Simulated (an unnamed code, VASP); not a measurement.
**ZrO2 in two plane-wave programs**

One calculation is typed for both programs; each brings its own data sets. How far apart do they land? The structure shown is the end of the unnamed-code relaxation below.

Method: plane waves, with VASP 6.6.1 beside it; PBEsol, in the unnamed code.

### 1. Starting point

It takes space group P2_1/c (No. 14, monoclinic). The conventional cell has a = 4.984 Å, b = 5.209 Å, c = 5.069 Å, α = 90.00°, β = 97.61°, γ = 90.00°. Zr has 7 O at 2.02 to 2.19 Å nearest. Nearest to O lie 3 Zr at 2.02 to 2.19 Å. O has 4 Zr at 2.10 to 2.18 Å nearest. Farther neighbours and most contacts between anions are not listed.

### 2. The unnamed code: relaxation, PBEsol

The unnamed code runs on its PAW soft_1 files.

This run makes the geometry at which the two programs are then compared.

File input.yaml:

```yaml
crystal:
  lattice:
    - [5.1278250291, 0.0, -0.0175184021]
    - [0.0, 5.2114257727, 0.0]
    - [-0.8659381829, 0.0, 5.2242298263]
  atoms:
    - { symbol: Zr, position: [0.2771570427, 0.0432543268, 0.2094620427] }
    - { symbol: Zr, position: [0.7228429573, 0.5432543268, 0.2905379573] }
    - { symbol: Zr, position: [0.7228429573, 0.9567456732, 0.7905379573] }
    - { symbol: Zr, position: [0.2771570427, 0.4567456732, 0.7094620427] }
    - { symbol: O, position: [0.0700269611, 0.336551463, 0.341273038] }
    - { symbol: O, position: [0.9299730389, 0.836551463, 0.158726962] }
    - { symbol: O, position: [0.9299730389, 0.663448537, 0.658726962] }
    - { symbol: O, position: [0.0700269611, 0.163448537, 0.841273038] }
    - { symbol: O, position: [0.4486463154, 0.757720988, 0.4795417862] }
    - { symbol: O, position: [0.5513536846, 0.257720988, 0.0204582138] }
    - { symbol: O, position: [0.5513536846, 0.242279012, 0.5204582138] }
    - { symbol: O, position: [0.4486463154, 0.742279012, 0.9795417862] }
kpoints:
  mp_grid: { grid: [6, 6, 6] }
scf:
  occupations: { method: fermi_dirac, width: 0.02 }
hamiltonian:
  xc: pbesol
  pseudopotentials: { kind: paw, paw: { folder: soft_1 }, xc_functional: pbe }
basis:
  ecutwfc: 600
output:
  forces: true
  stress: true
relax:
  f_tol: 0.005
  max_steps: 70
  cell: { stress_tol: 0.02, p_target: 10 }
```

On the command line:

```bash
$ dft run input.yaml --threads 4 --pin off --max-ram 10240MiB --backend cpu --events-out ev --progress --plain --runs-dir out
```

Numbers of over 12 decimals in the logs are rounded to 6 here.

The log of the run:

```text
Engine: dft, aarch64-unknown-linux-gnu
Pseudopotentials: kind: paw
Pseudopotential: Zr, paw, valence charge 12, recommended cutoff 420 eV (normal), soft_1/Zr.paw
Pseudopotential: O, paw, valence charge 6, recommended cutoff 420 eV (normal), soft_1/O.paw
Functional definition: PBEsol
  exchange = pbesol_x
  correlation = pbesol_c
Crystal: 12 atoms, lattice volume = 139.529 Å³
Basis set: ecut = 600 eV, 4651 PW (Γ), exchange–correlation on 90×90×90 points (8 copies of the dense FFT grid, shifted against one another)
Bands: 60, of which v1, the nominal top of the filled ones, is band 48 counted from 1 (47 counted from 0)
Symmetry: 4 space group operations
Space group: P21/c (ITA 14), of the structure as read, at distance tolerance 5.2e-5 Å
k-points: 80 of 216
Non-local potential: Zr, projectors of the file, l = 0: 3, l = 1: 2, l = 2: 2, l = 3: 1
Non-local potential: O, projectors of the file, l = 0: 2, l = 1: 2, l = 2: 1
PAW form: soft (Blöchl's): semilocal exchange-correlation on the pseudo side does not see the compensation charge
PAW frozen core: Zr, regenerated for the run's functional, and the local potential with it (the file was generated under x = pbe(κ = 0.804, μ = 0.219515), c = pbe(β = 0.066725))
PAW frozen core: O, regenerated for the run's functional, and the local potential with it (the file was generated under x = pbe(κ = 0.804, μ = 0.219515), c = pbe(β = 0.066725))
PAW one-centre angular grid: Zr, 590 points (default); XC on 64 Gauss nodes
PAW one-centre angular grid: O, 110 points (default); XC on 64 Gauss nodes
Initial density: superposition of atomic densities (chi_scale 0.1, normalization cell, long waves kept (reshape's long-wave potential 0.02 eV rms))
Initial wavefunctions: pseudopotential atomic-orbital guess
Functional: x = pbesol(κ = 0.804, μ = 0.123457), c = pbesol(β = 0.046)
SCF iter   1: F=—  HF=-21023.670185 eV  |F-HF|=—  |Δ(HF+E_count)|=         —  Δρ=5.20e-2  dr2=3.44e0  ethr=3.10e-3  ⟨swp⟩=6.0  Hψ=18065  notcnv=0  defer=13
preconditioner: auto → Resta (q_TF=auto, 2.563 Å⁻¹)  ε∞=4.1  [insulator: Δε(μ)=3.458 eV  Ē_g=16.787 eV  σ=0.020 eV  W_gap=1.00  n_scr=34 (ndim 8)  ℏωp=29.5 eV  f_vac=0.000  D(μ)=0.00/eV (n_scr^D=0)  ε∞_Penn≈4.1]
SCF iter   2: F=—  HF=-21023.381179 eV  |F-HF|=—  |Δ(HF+E_count)|=   2.89e-1  Δρ=3.06e-2  dr2=1.13e0  ethr=3.10e-3  ⟨swp⟩=2.0  Hψ=6026  notcnv=0  defer=454
SCF iter   3: F=—  HF=-21023.293486 eV  |F-HF|=—  |Δ(HF+E_count)|=   8.77e-2  Δρ=1.41e-2  dr2=2.85e-1  ethr=1.18e-3  ⟨swp⟩=2.5  Hψ=6839  notcnv=0  defer=454
SCF iter   4: F=—  HF=-21023.239645 eV  |F-HF|=—  |Δ(HF+E_count)|=   5.38e-2  Δρ=3.38e-3  dr2=1.46e-2  ethr=2.97e-4  ⟨swp⟩=2.0  Hψ=7977  notcnv=0  defer=458
SCF iter   5: F=—  HF=-21023.247108 eV  |F-HF|=—  |Δ(HF+E_count)|=   7.46e-3  Δρ=1.46e-3  dr2=2.48e-3  ethr=1.52e-5  ⟨swp⟩=2.0  Hψ=6862  notcnv=0  defer=461
SCF iter   6: F=—  HF=-21023.247140 eV  |F-HF|=—  |Δ(HF+E_count)|=   3.27e-5  Δρ=6.65e-4  dr2=4.71e-4  ethr=2.58e-6  ⟨swp⟩=2.0  Hψ=7271  notcnv=0  defer=461
SCF iter   7: F=—  HF=-21023.247208 eV  |F-HF|=—  |Δ(HF+E_count)|=   6.75e-5  Δρ=1.69e-4  dr2=3.88e-5  ethr=4.91e-7  ⟨swp⟩=2.0  Hψ=6191  notcnv=0  defer=461
SCF iter   8: F=—  HF=-21023.247125 eV  |F-HF|=—  |Δ(HF+E_count)|=   8.33e-5  Δρ=3.62e-5  dr2=2.02e-6  ethr=4.04e-8  ⟨swp⟩=2.0  Hψ=6263  notcnv=0  defer=461
SCF iter   9: F=-21023.247126 eV  HF=-21023.247126 eV  |F-HF|=2.99e-8  |Δ(HF+E_count)|=   1.50e-6  Δρ=4.72e-6  dr2=3.67e-8  ethr=1.04e-10  ⟨swp⟩=3.3  Hψ=19680  notcnv=0
SCF 1 converged in 9 iterations: F = -21023.247126 eV  dr2 = 3.67e-8
  greatest PAW one-centre occupation: 0.996 electrons in one spin orbital (limit 2), on the Zr atom at site 3 (counted from 0), in its partial waves of l = 0
relax step   1: F+E_penalty+E_count = -21023.24712612 eV  Δ(F+E_penalty+E_count) = +0.000e0 eV  max|allowed force component| = 4.096e-4 eV/Å  Δτ_max = 0.0000 Å  P = +0.000 GPa  Ω = 139.529 Å³  (9 SCF iters, dr2 threshold 1.00e-7 eV, accepted)
[...]
relax step   7: F+E_penalty+E_count = -21022.96254127 eV  Δ(F+E_penalty+E_count) = -5.513e-2 eV  max|allowed force component| = 2.130e-2 eV/Å  Δτ_max = 0.0190 Å  P = +9.975 GPa  Ω = 130.405 Å³  energy of the carried Pulay correction = +7.871e-4 eV  (6 SCF iters, dr2 threshold 1.20e-6 eV, accepted)
[...]
relax step   8: F+E_penalty+E_count = -21022.96556853 eV  Δ(F+E_penalty+E_count) = -3.027e-3 eV  max|allowed force component| = 1.270e-2 eV/Å  Δτ_max = 0.0038 Å  P = +10.019 GPa  Ω = 130.451 Å³  energy of the carried Pulay correction = +7.839e-4 eV  (6 SCF iters, dr2 threshold 4.12e-8 eV, accepted)
[...]
relax step   9: F+E_penalty+E_count = -21022.96597135 eV  Δ(F+E_penalty+E_count) = -4.028e-4 eV  max|allowed force component| = 3.467e-4 eV/Å  Δτ_max = 0.0006 Å  P = +10.001 GPa  Ω = 130.457 Å³  energy of the carried Pulay correction = +7.832e-4 eV  (5 SCF iters, dr2 threshold 1.01e-8 eV, accepted)
[...]
relax step  10: F+E_penalty+E_count = -21022.96534567 eV  Δ(F+E_penalty+E_count) = +6.257e-4 eV  max|allowed force component| = 3.299e-4 eV/Å  Δτ_max = 0.0000 Å  P = +9.998 GPa  Ω = 130.457 Å³  stress off target by 6.59e-3 GPa  SCF on the basis re-selected at this cell (its energy is not comparable with the rows above)  (5 SCF iters)
basis re-selected at this cell: Δ(F+E_penalty+E_count) = +6.257e-4 eV, ΔP = -0.003 GPa vs the last step (what re-selecting the basis moved, of the pressure what is left beyond the Pulay correction that the steps carried, after the strain that the cell walked since its last selection, with what the two solves' SCF thresholds leave and, on support functions, any second-order correction that the steps lacked; it is no measure of the basis error at this ecutwfc). The dense FFT grid was sized anew with the basis: this SCF ran on 40×45×45 points, the steps before it on 45×45×45, so part of this shift can come from that change (see relax.cell in the input reference). [rest of the remark cut]
SCF converged after 5 iterations
Free energy (F): -21022.965346 eV
Harris-Foulkes:  -21022.965346 eV  (|F-HF|=0.00e0)
Internal energy: -21022.965346 eV  (E = F + TS)
E sigma→0 (E₀):  -21022.965346 eV
Fermi energy:    13.413723 eV
--- Per-component energies (eV) ---
  E_band       = -261.258752
  E_kinetic    = 2632.153637
  E_local      = -4589.154289  (includes V_loc(G=0)·N_el)
  E_nonlocal   = 717.440956
  E_hartree    = 1587.815974
  E_xc         = -1191.330961
  E_vxc        = -1469.998446  (∫ρ·V_xc dr)
  E_paw        = -12894.435499  (= ΣΔE_a)
  E_vpaw       = -727.334239  (= ΣTr[D̂ρ^β])
  E_aug_tail   = 0.001540  (compensation charges beyond the density's cutoff)
  E_ewald      = -7286.401890
  E_core_change = 0.945187  (= ΣΔE_core)
  E_smearing   = -0.000000  (= −TS)
  E_closure    = -0.000000  (closes the sum)
  Σ components = -21022.965346   (vs F -21022.965346, Δ=0.00e0)
--- Forces (eV/Å), atoms counted from 1 ---
  atom   1  Zr    -0.00014266     0.00003308    -0.00032994
  atom   2  Zr     0.00014266     0.00003308     0.00032994
  atom   3  Zr     0.00014266    -0.00003308     0.00032994
  atom   4  Zr    -0.00014266    -0.00003308    -0.00032994
  atom   5  O      0.00002212    -0.00015333    -0.00020715
  atom   6  O     -0.00002212    -0.00015333     0.00020715
  atom   7  O     -0.00002212     0.00015333     0.00020715
  atom   8  O      0.00002212     0.00015333    -0.00020715
  atom   9  O      0.00011926    -0.00004223    -0.00002731
  atom  10  O     -0.00011926    -0.00004223     0.00002731
  atom  11  O     -0.00011926     0.00004223     0.00002731
  atom  12  O      0.00011926     0.00004223    -0.00002731
  max |Σ_I F_I| component: 0.00e0 eV/Å
--- Stress (GPa, compression-positive) ---
        9.996746       0.000000       0.002457
        0.000000      10.000831       0.000000
        0.002457       0.000000       9.995216
  P = ⅓ Tr σ = 9.9976 GPa (99.976 kbar)
--- Relaxed structure (9 steps of the walk, 9 accepted, 1 SCFs on fresh bases) ---
  F+E_penalty+E_count = -21022.96534567 eV   max|allowed force component| = 3.299e-4 eV/Å   (the final SCF, on the basis selected at the relaxed cell)
  cell:  # Å, volume = 130.4574 Å³
    - [4.983704, -2.069656969846594e-17, 0.075691]
    - [-2.088668313827011e-17, 5.209020, 4.3119238698422105e-17]
    - [-0.747357, 4.669574123342625e-17, 5.013931]
  atoms:
    - { symbol: Zr, position: [0.276595, 0.039081, 0.213303] }
    - { symbol: Zr, position: [0.723405, 0.539081, 0.286697] }
    - { symbol: Zr, position: [0.723405, 0.960919, 0.786697] }
    - { symbol: Zr, position: [0.276595, 0.460919, 0.713303] }
    - { symbol: O, position: [0.091902, 0.374970, 0.307441] }
    - { symbol: O, position: [0.908098, 0.874970, 0.192559] }
    - { symbol: O, position: [0.908098, 0.625030, 0.692559] }
    - { symbol: O, position: [0.091902, 0.125030, 0.807441] }
    - { symbol: O, position: [0.443978, 0.761278, 0.488359] }
    - { symbol: O, position: [0.556022, 0.261278, 0.011641] }
    - { symbol: O, position: [0.556022, 0.238722, 0.511641] }
    - { symbol: O, position: [0.443978, 0.738722, 0.988359] }
```

Together with a second run for the bands (not shown), it took 2.3 min on 4 threads of Arm Neoverse V2, shared host.

Reading the cycles: dr2 is the Hartree energy of the density residual (eV), the measure of convergence; HF is the Harris–Foulkes estimate of the energy, which meets the free energy F at convergence.

[end of part 1 of 2]

[Lines on the potential files, build, host, timing and source positions are cut from VASP's logs without a mark.]

[Logs are printed without paths, hosts, clocks, repeated set-up lines and the standing remarks that a program may print on its own settings, such as how far it seeks lower states.]

[Hosts, paths, dates, database ids (printed as entryN), source tags and the programs' standing remarks are cut or masked in the printed files.]

[VASP runs that did not converge can be left out without a line of their own.]
